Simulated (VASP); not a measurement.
## NbB2: cell size and functional

Which functional gives which lattice for NbB2? The starting structure is a measured crystal structure from the Crystallography Open Database. The first relaxation on each setting starts from this cell expanded by 3 % in volume.

Main program and level: VASP 6.6.1; Kohn-Sham DFT with plane waves and PAW; PBEsol, LDA, PBE, PBEsol + D3(BJ), r2SCAN, PBEsol+U (Nb d 2 eV), LDA+U (Nb d 2 eV) and r2SCAN + rVV10.

## 1. Starting point

The structure is hexagonal, space group P6/mmm (No. 191). Conventional cell: a = 3.110 Å, b = 3.110 Å, c = 3.270 Å, α = 90.00°, β = 90.00°, γ = 120.00°. Nb has 12 B at 2.43 Å nearest. Nearest to B lie 3 B at 1.80 Å and 6 Nb at 2.43 Å. Farther neighbours are not listed.

Structure file:

```xyz
3
Lattice="3.1100 0.0000 0.0000 -1.5550 2.6933 0.0000 0.0000 0.0000 3.2700" Properties=species:S:1:pos:R:3 pbc="T T T"
Nb    0.0000    0.0000    0.0000
B     1.5550    0.8978    1.6350
B     0.0000    1.7956    1.6350
```

## 2. Relaxation with PBEsol

PBEsol restores the gradient expansion of exchange and is tuned for the cells of solids. This run starts from the cell of an earlier relaxation, which isn't shown; the restart sets up the plane waves anew.

The input, INCAR:

```
SYSTEM = NbB2
PREC = Accurate
ENCUT = 450
EDIFF = 1E-06
NELM = 100
ISMEAR = 1
SIGMA = 0.15
LREAL = .FALSE.
ALGO = Normal
GGA = PS
NBANDS = 15
LORBIT = 11
LWAVE = .FALSE.
LCHARG = .FALSE.
KPAR = 4
IBRION = 2
NSW = 50
ISIF = 3
EDIFFG = -0.006
```

The input, POSCAR:

```
NbB2
1.0
    3.0957593851      0.0000000000      0.0000000000
   -1.5478796925      2.6810062715      0.0000000000
    0.0000000000      0.0000000000      3.2849700767
Nb B
1 2
Direct
    0.0000000000      0.0000000000      0.0000000000
    0.6666666667      0.3333333333      0.5000000000
    0.3333333333      0.6666666667      0.5000000000
```

The input, KPOINTS:

```
Automatic mesh
0
Gamma
14 14 12
0 0 0
```

PAW data sets: Nb_sv and B (PBE family, release 64).

On the command line:

```sh
$ mpirun -np 4 vasp_std
```

Output:

```text
[banner, memory and clock lines left out]
running    4 mpi-ranks, on    1 nodes
 distrk:  each k-point on    1 cores,    4 groups
 distr:  one band on    1 cores,    1 groups

 POSCAR found type information on POSCAR NbB
 POSCAR found :  2 types and       3 ions
|                                                                             |
|               ----> ADVICE to this user running VASP <----                  |
|                                                                             |
|     You enforced a specific xc type in the INCAR file but a different       |
|     [... a line on the potential file left out ...]
|     I HOPE YOU KNOW WHAT YOU ARE DOING!                                     |
|                                                                             |

 LDA part: xc-table for (Slater+PW92), standard interpolation
 POSCAR, INCAR and KPOINTS ok, starting setup
 FFT: planning ... GRIDC
 FFT: planning ... GRID_SOFT
 FFT: planning ... GRID
 WAVECAR not read
 entering main loop
       N       E                     dE             d eps       ncg     rms          rms(c)
DAV:   1     0.122950118234E+03    0.12295E+03   -0.92573E+03  5048   0.112E+03
DAV:   2    -0.251890238027E+02   -0.14814E+03   -0.14424E+03  6139   0.386E+02
DAV:   3    -0.304248122475E+02   -0.52358E+01   -0.51468E+01  8041   0.623E+01
DAV:   4    -0.306221596633E+02   -0.19735E+00   -0.19716E+00  6509   0.111E+01
DAV:   5    -0.306269468888E+02   -0.47872E-02   -0.47863E-02  8241   0.159E+00    0.122E+01
DAV:   6    -0.273867723471E+02    0.32402E+01   -0.12682E+01  8156   0.273E+01    0.308E+00
DAV:   7    -0.274075492401E+02   -0.20777E-01   -0.46099E-01  6097   0.580E+00    0.201E+00
DAV:   8    -0.274060029586E+02    0.15463E-02   -0.61751E-02  9053   0.212E+00    0.317E-01
DAV:   9    -0.274055056121E+02    0.49735E-03   -0.59308E-03  7675   0.701E-01    0.119E-01
DAV:  10    -0.274053794631E+02    0.12615E-03   -0.64297E-04  6790   0.251E-01    0.281E-02
DAV:  11    -0.274053792360E+02    0.22705E-06   -0.35528E-05  7372   0.629E-02    0.128E-02
DAV:  12    -0.274053781801E+02    0.10559E-05   -0.24545E-06  5710   0.124E-02    0.227E-03
DAV:  13    -0.274053782411E+02   -0.61014E-07   -0.49717E-07  3584   0.855E-03
   1 F= -.27405378E+02 E0= -.27405404E+02  d E =-.274054E+02
 curvature:   0.00 expect dE= 0.000E+00 dE for cont linesearch  0.000E+00
 trial: gam= 0.00000 g(F)=  0.581E-49 g(S)=  0.268E-05 ort = 0.000E+00 (trialstep = 0.100E+01)
 search vector abs. value=  0.268E-05
 reached required accuracy - stopping structural energy minimisation
```

It took 27 s on 4 MPI ranks of AMD EPYC 7R43, shared host; peak memory 0.6 GiB.

The logs omit lines about the potential files and the build; timing stands in the text.

OUTCAR, selected parts (step 2):

```text
ion  position               nearest neighbor table
   1  0.000  0.000  0.000-   2 2.43   3 2.43   2 2.43   3 2.43   3 2.43   3 2.43   2 2.43   2 2.43
                             2 2.43   2 2.43   3 2.43   3 2.43
   2  0.667  0.333  0.500-   3 1.79   3 1.79   3 1.79   1 2.43   1 2.43   1 2.43   1 2.43   1 2.43
                             1 2.43
   3  0.333  0.667  0.500-   2 1.79   2 1.79   2 1.79   1 2.43   1 2.43   1 2.43   1 2.43   1 2.43
                             1 2.43

  LATTYP: Found a hexagonal cell.
 ALAT       =     3.0957593851
 C/A-ratio  =     1.0611193145

 Subroutine GETGRP returns: Found 24 space group operations
 (whereof 24 operations were pure point group operations)

The static configuration has the point symmetry D_6h.

 Found    168 irreducible k-points:

   k-points           NKPTS =    168   k-points in BZ     NKDIM =    168   number of bands    NBANDS=     15

   dimension x,y,z NGX =    24 NGY =   24 NGZ =   24
   dimension x,y,z NGXF=    48 NGYF=   48 NGZF=   48

   ENCUT  =  450.0 eV  33.07 Ry    5.75 a.u.   5.35  5.35  5.68*2*pi/ulx,y,z

   NELECT =      19.0000    total number of electrons

 k-points in reciprocal lattice and weights: Automatic mesh
   0.00000000  0.00000000  0.00000000       0.000
   0.07142857  0.00000000  0.00000000       0.003
   0.14285714  0.00000000  0.00000000       0.003
   0.21428571  0.00000000  0.00000000       0.003
   0.28571429  0.00000000  0.00000000       0.003
   0.35714286  0.00000000  0.00000000       0.003
   0.42857143  0.00000000  0.00000000       0.003
   0.50000000  0.00000000  0.00000000       0.001
   0.07142857  0.07142857  0.00000000       0.003
[...]
0.28571429  0.28571429  0.50000000       0.003
   0.35714286  0.28571429  0.50000000       0.003

 average (electrostatic) potential at core
       1 -76.4658       2 -20.8024       3 -20.8024

 E-fermi :  12.6404

 k-point     1 :       0.0000    0.0000    0.0000
  band No.  band energies     occupation
    ...
      5      -1.7074      2.00000
      6       8.2282      2.00000
      7       8.2282      2.00000
      8       8.2954      2.00000
      9       9.5576      2.00000
     10      13.9363     -0.00000
     11      13.9363     -0.00000
     12      15.9116      0.00000
     13      15.9116      0.00000
     14      16.9025      0.00000
    ...

 k-point     2 :       0.0714    0.0000    0.0000
  band No.  band energies     occupation
    ...
      5      -1.6011      2.00000
      6       7.9603      2.00000
      7       8.2612      2.00000
      8       8.3752      2.00000
      9       9.3716      2.00000
     10      13.8831     -0.00000
     11      14.2046     -0.00000
     12      15.1836     -0.00000
     13      15.3395     -0.00000
     14      17.3726      0.00000
    ...

 k-point     3 :       0.1429    0.0000    0.0000
  band No.  band energies     occupation
    ...
      5      -1.2907      2.00000
      6       7.2779      2.00000
      7       8.3403      2.00000
      8       8.5713      2.00000
      9       8.9402      2.00000
     10      13.7386     -0.00000
     11      14.2391     -0.00000
     12      14.7385     -0.00000
     13      14.8176     -0.00000
     14      18.1854      0.00000
    ...

  Total        0.0081924      0.0081924      0.0057008      0.0000000      0.0000000     -0.0000000
  in kB        0.4814219      0.4814219      0.3350039      0.0000000      0.0000000     -0.0000000
  external PRESSURE =       0.4326159 kB  Pullay stress =       0.0000000 kB

  energy-cutoff  :      450.00
  volume of cell :       27.26
      direct lattice vectors                 reciprocal lattice vectors
     3.095759385  0.000000000  0.000000000     0.323022521  0.186497139  0.000000000
    -1.547879693  2.681006271  0.000000000     0.000000000  0.372994279  0.000000000
     0.000000000  0.000000000  3.284970077     0.000000000  0.000000000  0.304416776

 POSITION                                       TOTAL-FORCE (eV/Angst)
 -----------------------------------------------------------------------------------
      0.00000      0.00000      0.00000        -0.000000      0.000000      0.000000
      1.54788      0.89367      1.64249        -0.000000      0.000000      0.000000
     -0.00000      1.78734      1.64249         0.000000      0.000000     -0.000000
 -----------------------------------------------------------------------------------
    total drift:                               -0.000000      0.000000      0.000000

  FREE ENERGIE OF THE ION-ELECTRON SYSTEM (eV)
  ---------------------------------------------------
  free  energy   TOTEN  =       -27.4053782411 eV

  energy  without entropy=      -27.4054567572  energy(sigma->0) =      -27.40540441

 reached required accuracy - stopping structural energy minimisation

 total charge
# of ion       s       p       d       tot
------------------------------------------
    1        2.153   6.058   2.586  10.797
    2        0.665   1.302   0.000   1.967
    3        0.665   1.302   0.000   1.967
--------------------------------------------------
tot          3.483   8.662   2.586  14.731

[... 3 further parts left out ...]
```

CONTCAR:

```
NbB2
   1.00000000000000
     3.0957593851000000    0.0000000000000000    0.0000000000000000
    -1.5478796925000000    2.6810062714999998    0.0000000000000000
     0.0000000000000000    0.0000000000000000    3.2849700767000001
  Nb              B
     1     2
Direct
     0.0000000000000000    0.0000000000000000    0.0000000000000000
     0.6666666667000030    0.3333333332999970    0.5000000000000000
     0.3333333332999970    0.6666666667000030    0.5000000000000000
```

This run has no spin polarisation. Its electron count is odd, so without a moment it is a metal by construction. The PAW data sets were made with PBE, which is usual practice but a small mismatch for other functionals. The run keeps the 24 symmetry operations of its start, so it cannot find a distortion of lower symmetry.

With PBEsol the relaxed cell holds 9.088 Å³ an atom, -0.46 % against the measured cell, with a = 3.096 Å and c = 3.285 Å.

## 3. Relaxation with LDA

LDA, the lowest rung, knows the local density alone. This run starts from the cell of an earlier relaxation, which isn't shown; the restart sets up the plane waves anew.

Edit INCAR of step 2 so:

```diff
@@ -9,3 +9,3 @@
 ALGO = Normal
-GGA = PS
+GGA = CA
 NBANDS = 15
```

The input, POSCAR:

```
NbB2
1.0
    3.0753828845      0.0000000000      0.0000000000
   -1.5376914422      2.6633597044      0.0000000000
    0.0000000000      0.0000000000      3.2729721547
Nb B
1 2
Direct
    0.0000000000      0.0000000000      0.0000000000
    0.6666666667      0.3333333333      0.5000000000
    0.3333333333      0.6666666667      0.5000000000
```

KPOINTS is that of step 2.

The projector-augmented-wave data sets are Nb_sv and B (LDA family, release 64).

On the command line:

```sh
$ mpirun -np 4 vasp_std
```

Output:

```text
[banner, memory and clock lines left out]
running    4 mpi-ranks, on    1 nodes
[...]
LDA part: xc-table for (Slater(with rela. corr.)+CA(PZ))
 , standard interpolation
 POSCAR, INCAR and KPOINTS ok, starting setup
[...]
entering main loop
       N       E                     dE             d eps       ncg     rms          rms(c)
DAV:   1     0.130992097636E+03    0.13099E+03   -0.91681E+03  5048   0.112E+03
DAV:   2    -0.258288635049E+02   -0.15682E+03   -0.15181E+03  6314   0.411E+02
DAV:   3    -0.317854501696E+02   -0.59566E+01   -0.58655E+01  7996   0.686E+01
DAV:   4    -0.320256218565E+02   -0.24017E+00   -0.23989E+00  6854   0.124E+01
[...]
DAV:  10    -0.285532952763E+02    0.11476E-03   -0.70875E-04  7196   0.263E-01    0.250E-02
DAV:  11    -0.285532871126E+02    0.81638E-05   -0.50197E-05  7582   0.786E-02    0.117E-02
DAV:  12    -0.285532867952E+02    0.31734E-06   -0.12540E-06  5248   0.111E-02
   1 F= -.28553287E+02 E0= -.28553313E+02  d E =-.285533E+02
[...]
reached required accuracy - stopping structural energy minimisation
```

The job ended after 22 s (4 MPI ranks; peak memory 0.52 GiB).

OUTCAR, selected parts (step 3):

```text
  Total       -0.0061632     -0.0061632     -0.0032386     -0.0000000      0.0000000      0.0000000
  in kB       -0.3683371     -0.3683371     -0.1935531     -0.0000000      0.0000000      0.0000000
  external PRESSURE =      -0.3100758 kB  Pullay stress =       0.0000000 kB

 POSITION                                       TOTAL-FORCE (eV/Angst)
 -----------------------------------------------------------------------------------
      0.00000      0.00000      0.00000        -0.000000     -0.000000      0.000000
      1.53769      0.88779      1.63649        -0.000000     -0.000000      0.000000
     -0.00000      1.77557      1.63649         0.000000      0.000000      0.000000
 -----------------------------------------------------------------------------------
    total drift:                               -0.000000      0.000000      0.000000

  FREE ENERGIE OF THE ION-ELECTRON SYSTEM (eV)
  ---------------------------------------------------
  free  energy   TOTEN  =       -28.5532867952 eV

  energy  without entropy=      -28.5533660939  energy(sigma->0) =      -28.55331323

[... 2 parts as in an earlier step ...]

[... 2 further parts left out ...]
[key lines of the parts left out:]
E-fermi :  12.9201
```

With LDA the relaxed cell holds 8.936 Å³ an atom, -2.12 % against the measured cell, with a = 3.075 Å and c = 3.273 Å. That is -1.67 % from PBEsol.

## 4. Relaxation with PBE

PBE, the usual starting point, adds the gradient of the density.

Edit INCAR of step 3 so:

```diff
@@ -9,3 +9,3 @@
 ALGO = Normal
-GGA = CA
+GGA = PE
 NBANDS = 15
```

The input, POSCAR:

```
NbB2
1.0
    3.1407940819      0.0000000000      0.0000000000
   -1.5703970409      2.7200074630      0.0000000000
    0.0000000000      0.0000000000      3.3023783433
Nb B
1 2
Direct
    0.0000000000      0.0000000000      0.0000000000
    0.6666666667      0.3333333333      0.5000000000
    0.3333333333      0.6666666667      0.5000000000
```

KPOINTS is that of step 3.

Potentials, in the order of the species: Nb_sv and B (PBE family, release 64).

On the command line:

```sh
$ mpirun -np 4 vasp_std
```

Output:

```text
[banner, memory and clock lines left out]
running    4 mpi-ranks, on    1 nodes
[...]
LDA part: xc-table for (Slater+PW92), standard interpolation
 POSCAR, INCAR and KPOINTS ok, starting setup
[...]
entering main loop
       N       E                     dE             d eps       ncg     rms          rms(c)
DAV:   1     0.124973570872E+03    0.12497E+03   -0.92205E+03  5040   0.112E+03
DAV:   2    -0.234517146976E+02   -0.14843E+03   -0.14435E+03  6300   0.386E+02
DAV:   3    -0.288602256537E+02   -0.54085E+01   -0.53092E+01  8106   0.631E+01
DAV:   4    -0.290594447257E+02   -0.19922E+00   -0.19902E+00  6390   0.110E+01
[...]
DAV:  10    -0.258156020237E+02    0.90427E-04   -0.52869E-04  6461   0.224E-01    0.385E-02
DAV:  11    -0.258156028894E+02   -0.86570E-06   -0.51339E-05  7506   0.661E-02    0.139E-02
DAV:  12    -0.258156023832E+02    0.50615E-06   -0.32045E-06  6053   0.153E-02
   1 F= -.25815602E+02 E0= -.25815770E+02  d E =-.258156E+02
[... from here on, the cycles between the ionic steps are left out ...]
   2 F= -.25812834E+02 E0= -.25812856E+02  d E =0.276880E-02
   3 F= -.25824401E+02 E0= -.25824466E+02  d E =-.879896E-02
   4 F= -.25826065E+02 E0= -.25826085E+02  d E =-.166397E-02
   5 F= -.25826139E+02 E0= -.25826166E+02  d E =-.173803E-02
[...]
reached required accuracy - stopping structural energy minimisation
```

The job ended after 71 s (4 MPI ranks; peak memory 0.63 GiB).

From OUTCAR (step 4):

```text
  Total        0.0003506      0.0003506      0.0054334      0.0000000      0.0000000      0.0000000
  in kB        0.0201994      0.0201994      0.3130367      0.0000000      0.0000000      0.0000000
  external PRESSURE =       0.1178118 kB  Pullay stress =       0.0000000 kB

 POSITION                                       TOTAL-FORCE (eV/Angst)
 -----------------------------------------------------------------------------------
     -0.00000      0.00000      3.32320        -0.000000     -0.000000      0.000000
      1.55425      0.89735      1.66160         0.000000     -0.000000     -0.000000
     -0.00000      1.79470      1.66160         0.000000      0.000000      0.000000
 -----------------------------------------------------------------------------------
    total drift:                                0.000000     -0.000000     -0.000000

  FREE ENERGIE OF THE ION-ELECTRON SYSTEM (eV)
  ---------------------------------------------------
  free  energy   TOTEN  =       -25.8261393699 eV

  energy  without entropy=      -25.8262205408  energy(sigma->0) =      -25.82616643

[... 2 parts as in an earlier step ...]

[... 2 further parts left out ...]
[key lines of the parts left out:]
E-fermi :  12.4510
```

With PBE the relaxed cell holds 9.270 Å³ an atom, +1.53 % against the measured cell, with a = 3.109 Å and c = 3.323 Å. That is +2.00 % from PBEsol.

## 5. Relaxation with PBEsol + D3(BJ)

D3 with Becke-Johnson damping keeps a finite attraction at short range. This run starts from the cell of an earlier relaxation, which isn't shown; the restart sets up the plane waves anew.

Edit INCAR of step 4 so:

```diff
@@ -9,3 +9,4 @@
 ALGO = Normal
-GGA = PE
+GGA = PS
+IVDW = 12
 NBANDS = 15
```

The input, POSCAR:

```
NbB2
1.0
    3.0732883849      0.0000000000      0.0000000000
   -1.5366441924      2.6615458145      0.0000000000
    0.0000000000      0.0000000000      3.2528445080
Nb B
1 2
Direct
    0.0000000000      0.0000000000      0.0000000000
    0.6666666667      0.3333333333      0.5000000000
    0.3333333333      0.6666666667      0.5000000000
```

KPOINTS is that of step 4.

On the command line:

```sh
$ mpirun -np 4 vasp_std
```

Output:

```text
[banner, memory and clock lines left out]
running    4 mpi-ranks, on    1 nodes
[...]
[... a notice as in an earlier step ...]

 LDA part: xc-table for (Slater+PW92), standard interpolation
 POSCAR, INCAR and KPOINTS ok, starting setup
[...]
entering main loop
       N       E                     dE             d eps       ncg     rms          rms(c)
DAV:   1     0.122354342199E+03    0.12235E+03   -0.92333E+03  5048   0.112E+03
DAV:   2    -0.252729897610E+02   -0.14763E+03   -0.14358E+03  6265   0.385E+02
DAV:   3    -0.304112958241E+02   -0.51383E+01   -0.50157E+01  7884   0.619E+01
DAV:   4    -0.306327221264E+02   -0.22143E+00   -0.22123E+00  6668   0.119E+01
[...]
DAV:  10    -0.273882945816E+02    0.14318E-03   -0.64439E-04  6775   0.252E-01    0.283E-02
DAV:  11    -0.273882946163E+02   -0.34728E-07   -0.40197E-05  7418   0.645E-02    0.127E-02
DAV:  12    -0.273882936929E+02    0.92344E-06   -0.17608E-06  5452   0.101E-02
   1 F= -.28651188E+02 E0= -.28651244E+02  d E =-.286512E+02
[...]
reached required accuracy - stopping structural energy minimisation
```

Wall time 24 s (4 MPI ranks); peak memory 0.61 GiB.

From OUTCAR (step 5):

```text
 Edisp (eV)   -1.26289

  Total       0.00045     0.00045     0.01017     0.00000     0.00000     0.00000
  in kB       0.02708     0.02708     0.61267     0.00000     0.00000     0.00000
  external pressure =        0.22 kB  Pullay stress =        0.00 kB

 POSITION                                       TOTAL-FORCE (eV/Angst)
 -----------------------------------------------------------------------------------
      0.00000      0.00000      0.00000         0.000000      0.000000      0.000000
      1.53664      0.88718      1.62642         0.000000     -0.000000     -0.000000
     -0.00000      1.77436      1.62642        -0.000000      0.000000      0.000000
 -----------------------------------------------------------------------------------
    total drift:                               -0.000000      0.000000      0.000000

  FREE ENERGIE OF THE ION-ELECTRON SYSTEM (eV)
  ---------------------------------------------------
  free  energy   TOTEN  =       -28.6511879241 eV

  energy  without entropy=      -28.6513573416  energy(sigma->0) =      -28.65124440

[... 2 parts as in an earlier step ...]

[... 2 further parts left out ...]
[key lines of the parts left out:]
E-fermi :  12.9863
```

With PBEsol + D3(BJ) the relaxed cell holds 8.869 Å³ an atom, -2.86 % against the measured cell, with a = 3.073 Å and c = 3.253 Å. That is -2.41 % from PBEsol.

(Part 1 of 2 ends here.)

[Lines on the potential files, build, host, timing and source positions are cut from VASP's logs without a mark.]

[Logs are printed without paths, hosts, clocks, repeated set-up lines and the standing remarks that a program may print on its own settings, such as how far it seeks lower states.]

[Hosts, paths, dates, database ids (printed as entryN), source tags and the programs' standing remarks are cut or masked in the printed files.]
